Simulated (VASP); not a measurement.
# TaRu (P4/mmm) in VASP: single point with r2SCAN

Aim: the single point of TaRu with r2SCAN.

Everything below comes from runs of VASP 6.6.1. Logs are shortened: lines on timing, memory, paths and dates and some standing lists are left out, and cuts for length are marked.

**1. The cell of the first run**

It takes space group P4/mmm (No. 123, tetragonal). Conventional cell: a = 3.101 Å, b = 3.101 Å, c = 3.464 Å, α = 90.00°, β = 90.00°, γ = 90.00°. Within 3.7 Å of Ta (site symmetry 4/mmm) lie 8 Ru at 2.79 Å and 6 Ta at 3.10 to 3.46 Å. Within 3.7 Å of Ru (site symmetry 4/mmm) lie 8 Ta at 2.79 Å and 6 Ru at 3.10 to 3.46 Å.

**2. Single point, r2SCAN (16.66 Å³/atom)**

The input, POSCAR:

```
TaRu
1.0
    3.1013740422      0.0000000000      0.0000000000
    0.0000000000      3.1013740422      0.0000000000
    0.0000000000      0.0000000000      3.4639799695
Ta Ru
1 1
Direct
    0.5000000000      0.5000000000      0.5000000000
    0.0000000000      0.0000000000      0.0000000000
```

The input, INCAR.step1:

```
PREC = Accurate ; ENCUT = 520
ISMEAR = 0 ; SIGMA = 0.1
LREAL = F ; LASPH = T
NELM = 60 ; NBANDS = 20
GGA = PE ; ALGO = Normal
EDIFF = 1E-4 ; LWAVE = T
LCHARG = F
```

The input, INCAR.step2:

```
PREC = Accurate ; ENCUT = 520
EDIFF = 1E-6 ; ISMEAR = 0
SIGMA = 0.1 ; LREAL = F
LASPH = T ; NELM = 60
ALGO = Normal ; ISIF = 2
LWAVE = F ; LCHARG = T
METAGGA = R2SCAN ; LMIXTAU = T
LELF = T ; LVHAR = T
NBANDS = 20 ; ISTART = 1
```

The input, KPOINTS:

```
regular mesh
0
Gamma
  14 14 12
```

Potentials or basis: VASP PAW PBE potentials, release 64 (Ta_pv, Ru_pv).

The run is started by

```sh
cat potpaw_PBE.64/Ta_pv/POTCAR potpaw_PBE.64/Ru_pv/POTCAR > POTCAR
cp INCAR.step1 INCAR
mpirun -np 1 vasp_std > vasp.out
cp INCAR.step2 INCAR
mpirun -np 1 vasp_std > vasp.out
```

OUTCAR:

```text
PREC = Accurate
   ENCUT = 520
   EDIFF = 1E-6
   ISMEAR = 0
   LREAL = F
   LASPH = T
   NELM = 60
   ISIF = 2
   METAGGA = R2SCAN
   ISTART = 1

 ion  position               nearest neighbor table
   1  0.500  0.500  0.500-   2 2.79   2 2.79   2 2.79   2 2.79   2 2.79   2 2.79   2 2.79   2 2.79

   2  0.000  0.000  0.000-   1 2.79   1 2.79   1 2.79   1 2.79   1 2.79   1 2.79   1 2.79   1 2.79

  LATTYP: Found a simple tetragonal cell.
 ALAT       =     3.1013740422
 C/A-ratio  =     1.1169178314

  Lattice vectors:

 A1 = (   3.1013740422,   0.0000000000,   0.0000000000)
 A2 = (   0.0000000000,   3.1013740422,   0.0000000000)
 A3 = (   0.0000000000,   0.0000000000,   3.4639799695)

Analysis of symmetry for initial positions (statically):
=====================================================================
 Subroutine PRICEL returns:
 Original cell was already a primitive cell.

 Routine SETGRP: Setting up the symmetry group for a
 simple tetragonal supercell.

 Subroutine GETGRP returns: Found 16 space group operations
 (whereof 16 operations were pure point group operations)
 out of a pool of 16 trial point group operations.

The static configuration has the point symmetry D_4h.

Analysis of symmetry for dynamics (positions and initial velocities):
=====================================================================
 Subroutine PRICEL returns:
 Original cell was already a primitive cell.

 Routine SETGRP: Setting up the symmetry group for a
 simple tetragonal supercell.

 Subroutine GETGRP returns: Found 16 space group operations
 (whereof 16 operations were pure point group operations)
 out of a pool of 16 trial point group operations.

The dynamic configuration has the point symmetry D_4h.

 Subroutine INISYM returns: Found 16 space group operations
 (whereof 16 operations are pure point group operations),
 and found     1 'primitive' translations

----------------------------------------------------------------------------------------

                                     Primitive cell

  volume of cell :      33.3184

  direct lattice vectors                    reciprocal lattice vectors
     3.101374042  0.000000000  0.000000000     0.322437728  0.000000000  0.000000000
     0.000000000  3.101374042  0.000000000     0.000000000  0.322437728  0.000000000
     0.000000000  0.000000000  3.463979969     0.000000000  0.000000000  0.288685272

  length of vectors
     3.101374042  3.101374042  3.463979969     0.322437728  0.322437728  0.288685272

  position of ions in fractional coordinates (direct lattice)
     0.500000000  0.500000000  0.500000000
     0.000000000  0.000000000  0.000000000

  ion indices of the primitive-cell ions
   primitive index   ion index
                 1           1
                 2           2

----------------------------------------------------------------------------------------

 KPOINTS: regular mesh

Automatic generation of k-mesh.
 Grid dimensions read from file:
 generate k-points for:   14   14   12

 Generating k-lattice:

  Cartesian coordinates                     Fractional coordinates (reciprocal lattice)
     0.023031266  0.000000000  0.000000000     0.071428571  0.000000000  0.000000000
     0.000000000  0.023031266  0.000000000     0.000000000  0.071428571  0.000000000
     0.000000000  0.000000000  0.024057106     0.000000000  0.000000000  0.083333333

  Length of vectors
     0.023031266  0.023031266  0.024057106

  Shift w.r.t. Gamma in fractional coordinates (k-lattice)
     0.000000000  0.000000000  0.000000000

 Subroutine IBZKPT returns following result:
 ===========================================

 Found    252 irreducible k-points:

 Following reciprocal coordinates:
            Coordinates               Weight
  0.000000  0.000000  0.000000      1.000000
  0.071429  0.000000  0.000000      4.000000
  0.142857  0.000000  0.000000      4.000000
  0.214286  0.000000  0.000000      4.000000
  0.285714  0.000000  0.000000      4.000000
  0.357143  0.000000  0.000000      4.000000
[... 16 lines left out ...]
  0.285714  0.214286  0.000000      8.000000
  0.357143  0.214286  0.000000      8.000000
 [... further k-points ...]
   k-points           NKPTS =    252   k-points in BZ     NKDIM =    252   number of bands    NBANDS=     20
   number of dos      NEDOS =    301   number of ions     NIONS =      2
   total plane-waves  NPLWV =  16128
   dimension x,y,z NGX =    24 NGY =   24 NGZ =   28
   dimension x,y,z NGXF=    48 NGYF=   48 NGZF=   56
   ions per type =               1   1
   NGX,Y,Z   is equivalent  to a cutoff of  12.86, 12.86, 13.44 a.u.
   NGXF,Y,Z  is equivalent  to a cutoff of  25.73, 25.73, 26.88 a.u.
 SYSTEM =  unknown system
   PREC   = accura    normal or accurate (medium, high low for compatibility)
   ISTART =      1    job   : 0-new  1-cont  2-samecut
   ICHARG =      0    charge: 1-file 2-atom 10-const
   ISPIN  =      1    spin polarized calculation?
   LNONCOLLINEAR =      F non collinear calculations
   LSORBIT =      F    spin-orbit coupling
   LASPH  =      T    aspherical Exc in radial PAW
   ENCUT  =  520.0 eV  38.22 Ry    6.18 a.u.   5.77  5.77  6.44*2*pi/ulx,y,z
   NELM   =     60;   NELMIN=  2; NELMDL=  0     # of ELM steps
   EDIFF  = 0.1E-05   stopping-criterion for ELM
   LREAL  =      F    real-space projection
   EDIFFG = 0.1E-04   stopping-criterion for IOM
   NSW    =      0    number of steps for IOM
   IBRION =     -1    ionic relax: 0-MD 1-quasi-New 2-CG
   NFREE  =      0    steps in history (QN), initial steepest desc. (CG)
   ISIF   =      2    stress and relaxation
   ISYM   =      2    0-nonsym 1-usesym 2-fastsym
   POTIM  = 0.5000    time-step for ionic-motion
   TEBEG  =    0.0;   TEEND  =   0.0 temperature during run
   PSTRESS=    0.0 pullay stress
   NELECT =      25.0000    total number of electrons
   NUPDOWN=      -1.0000    fix difference up-down
   EMIN   =  10.00;   EMAX   =-10.00  energy-range for DOS
   EFERMI =   0.00;   METHOD = LEGACY
   ISMEAR =     0;   SIGMA  =   0.10  broadening in eV -4-tet -1-fermi 0-gaus
   EFERMI_NEDOS =   21; number of points for ismear=-14 and -15
   IALGO  =     38    algorithm
   IMIX   =      4    mixing-type and parameters
     AMIX     =   0.40;   BMIX     =  1.00
     AMIX_MAG =   1.60;   BMIX_MAG =  1.00
  volume/ion in A,a.u.               =      16.66       112.42
  Fermi-wavevector in a.u.,A,eV,Ry     =   1.487625  2.811205 30.110096  2.213030
  Thomas-Fermi vector in A             =   2.600763
   LORBIT       =      0    0 simple, 1 ext, 2 COOP (PROOUT), +10 PAW based schemes
   METAGGA = R2SCAN    functional components
   LHFCALC =     F    Hartree Fock is set to
   AEXX    =    0.0000 exact exchange contribution
   IVDW    =     0    specifies the selected vdW correction
   LEPSILON=     F    determine dielectric tensor
   LRPA    =     F    only Hartree local field effects (RPA)
 non-spin polarized calculation
 Gauss-broadening in eV      SIGMA  =   0.10
  energy-cutoff  :      520.00
  volume of cell :       33.32
 maximum number of plane-waves:       929
 NGX is ok and might be reduce to    24
   NGX = 11   NGY = 11   NGZ = 13

 number of electron      25.0000002 magnetization

 Free energy of the ion-electron system (eV)
  ---------------------------------------------------
  ext. energy  EPLUGINS =         0.00000000
  ---------------------------------------------------
  free energy    TOTEN  =       -74.63558165 eV

  energy without entropy =      -74.62667898  energy(sigma->0) =      -74.63113031

 E-fermi :   8.5953     XC(G=0): -14.1571

 val. band max:        8.5944849790   @ k =   0.0714   0.0714   0.4167
 cond. band min:       8.6001341094   @ k =   0.4286   0.0714   0.2500
 fundamental gap:      0.0056491304
 Fermi energy:         8.5952544780

 k-point     1 :       0.0000    0.0000    0.0000
  band No.  band energies     occupation
      1     -35.6589      2.00000
      2     -35.6449      2.00000
      3     -35.6449      2.00000
      4     -27.6760      2.00000
      5     -27.5485      2.00000
      6     -27.5485      2.00000
[... 12 lines left out ...]
     19      18.0361      0.00000
     20      18.0361      0.00000

 k-point     2 :       0.0714    0.0000    0.0000
  band No.  band energies     occupation
      1     -35.6576      2.00000
      2     -35.6519      2.00000
      3     -35.6439      2.00000
      4     -27.6756      2.00000
      5     -27.5696      2.00000
      6     -27.5477      2.00000
[... 12 lines left out ...]
     19      17.2975      0.00000
     20      17.5949      0.00000

 k-point     3 :       0.1429    0.0000    0.0000
  band No.  band energies     occupation
      1     -35.6714      2.00000
      2     -35.6540      2.00000
      3     -35.6413      2.00000
      4     -27.6748      2.00000
      5     -27.6282      2.00000
      6     -27.5453      2.00000
[... 12 lines left out ...]
     19      17.1162      0.00000
     20      17.2982      0.00000

 k-point     4 :       0.2143    0.0000    0.0000
  band No.  band energies     occupation
      1     -35.6996      2.00000
      2     -35.6487      2.00000
      3     -35.6374      2.00000
      4     -27.7120      2.00000
      5     -27.6736      2.00000
      6     -27.5418      2.00000
[... 12 lines left out ...]
     19      17.2980      0.00000
     20      18.7182      0.00000

 k-point     5 :       0.2857    0.0000    0.0000
  band No.  band energies     occupation
      1     -35.7307      2.00000
      2     -35.6428      2.00000
      3     -35.6331      2.00000
      4     -27.8037      2.00000
      5     -27.6722      2.00000
      6     -27.5379      2.00000
[... 12 lines left out ...]
     19      17.2980      0.00000
     20      18.7382      0.00000
[... 353 lines left out ...]
      6     -27.5981      2.00000
[... 12 lines left out ...]
     19      17.2979      0.00000
     20      18.7356      0.00000

 k-point    22 :       0.2143    0.2143    0.0000
  band No.  band energies     occupation
      1     -35.6992      2.00000
      2     -35.6909      2.00000
      3     -35.6401      2.00000
      4     -27.7104      2.00000
      5     -27.6795      2.00000
      6     -27.6655      2.00000
[... 12 lines left out ...]
     19      17.2976      0.00000
     20      18.5500      0.00000

 k-point    23 :       0.2857    0.2143    0.0000
  band No.  band energies     occupation
      1     -35.7283      2.00000
      2     -35.6920      2.00000
      3     -35.6351      2.00000
      4     -27.7833      2.00000
      5     -27.6829      2.00000
      6     -27.6610      2.00000
[... 12 lines left out ...]
     19      17.2978      0.00000
     20      18.7169      0.00000

 k-point    24 :       0.3571    0.2143    0.0000
  band No.  band energies     occupation
      1     -35.7573      2.00000
      2     -35.6900      2.00000
      3     -35.6306      2.00000
      4     -27.8582      2.00000
      5     -27.6758      2.00000
      6     -27.6568      2.00000
[... 12 lines left out ...]
     19      17.2978      0.00000
     20      18.7295      0.00000

 [... further k-points ...]

------------------------ aborting loop because EDIFF is reached ----------------------------------------

  FORCE on cell =-STRESS in cart. coord.  units (eV):
  Direction    XX          YY          ZZ          XY          YZ          ZX
  --------------------------------------------------------------------------------------
  -------------------------------------------------------------------------------------
  Total       -2.7168830     -2.7168830     -2.6923319      0.0000000     -0.0000000     -0.0000000
  in kB     -130.6465208   -130.6465208   -129.4659368      0.0000000     -0.0000000     -0.0000000
  external PRESSURE =    -130.2529928 kB  Pullay stress =       0.0000000 kB

 VOLUME and BASIS-vectors are now :
 -----------------------------------------------------------------------------
  energy-cutoff  :      520.00
  volume of cell :       33.32
      direct lattice vectors                 reciprocal lattice vectors
     3.101374042  0.000000000  0.000000000     0.322437728  0.000000000  0.000000000
     0.000000000  3.101374042  0.000000000     0.000000000  0.322437728  0.000000000
     0.000000000  0.000000000  3.463979969     0.000000000  0.000000000  0.288685272

 POSITION                                       TOTAL-FORCE (eV/Angst)
 -----------------------------------------------------------------------------------
      1.55069      1.55069      1.73199         0.000000      0.000000      0.000000
      0.00000      0.00000      0.00000         0.000000      0.000000      0.000000
 -----------------------------------------------------------------------------------
    total drift:                                0.000000      0.000000     -0.000000

  FREE ENERGIE OF THE ION-ELECTRON SYSTEM (eV)
  ---------------------------------------------------
  free  energy   TOTEN  =       -74.6355816527 eV

  energy  without entropy=      -74.6266789767  energy(sigma->0) =      -74.63113031
```

Run time: 6.8 min. Hardware: 1 thread of Intel Xeon Platinum 8375C at 2.90GHz (Ice Lake), shared host; peak memory 0.29 GiB.

Results:

* Free energy: -74.6356 eV
* Pressure: -13.0 GPa
* Band gap on the k mesh: zero (an odd number of electrons rules out a gap without spin polarisation)

Caveat: the cell stands under tension; the PAW data sets were made with another functional, which shifts forces and pressure a little; spin-orbit coupling is left out, which moves the levels of the heavy elements.
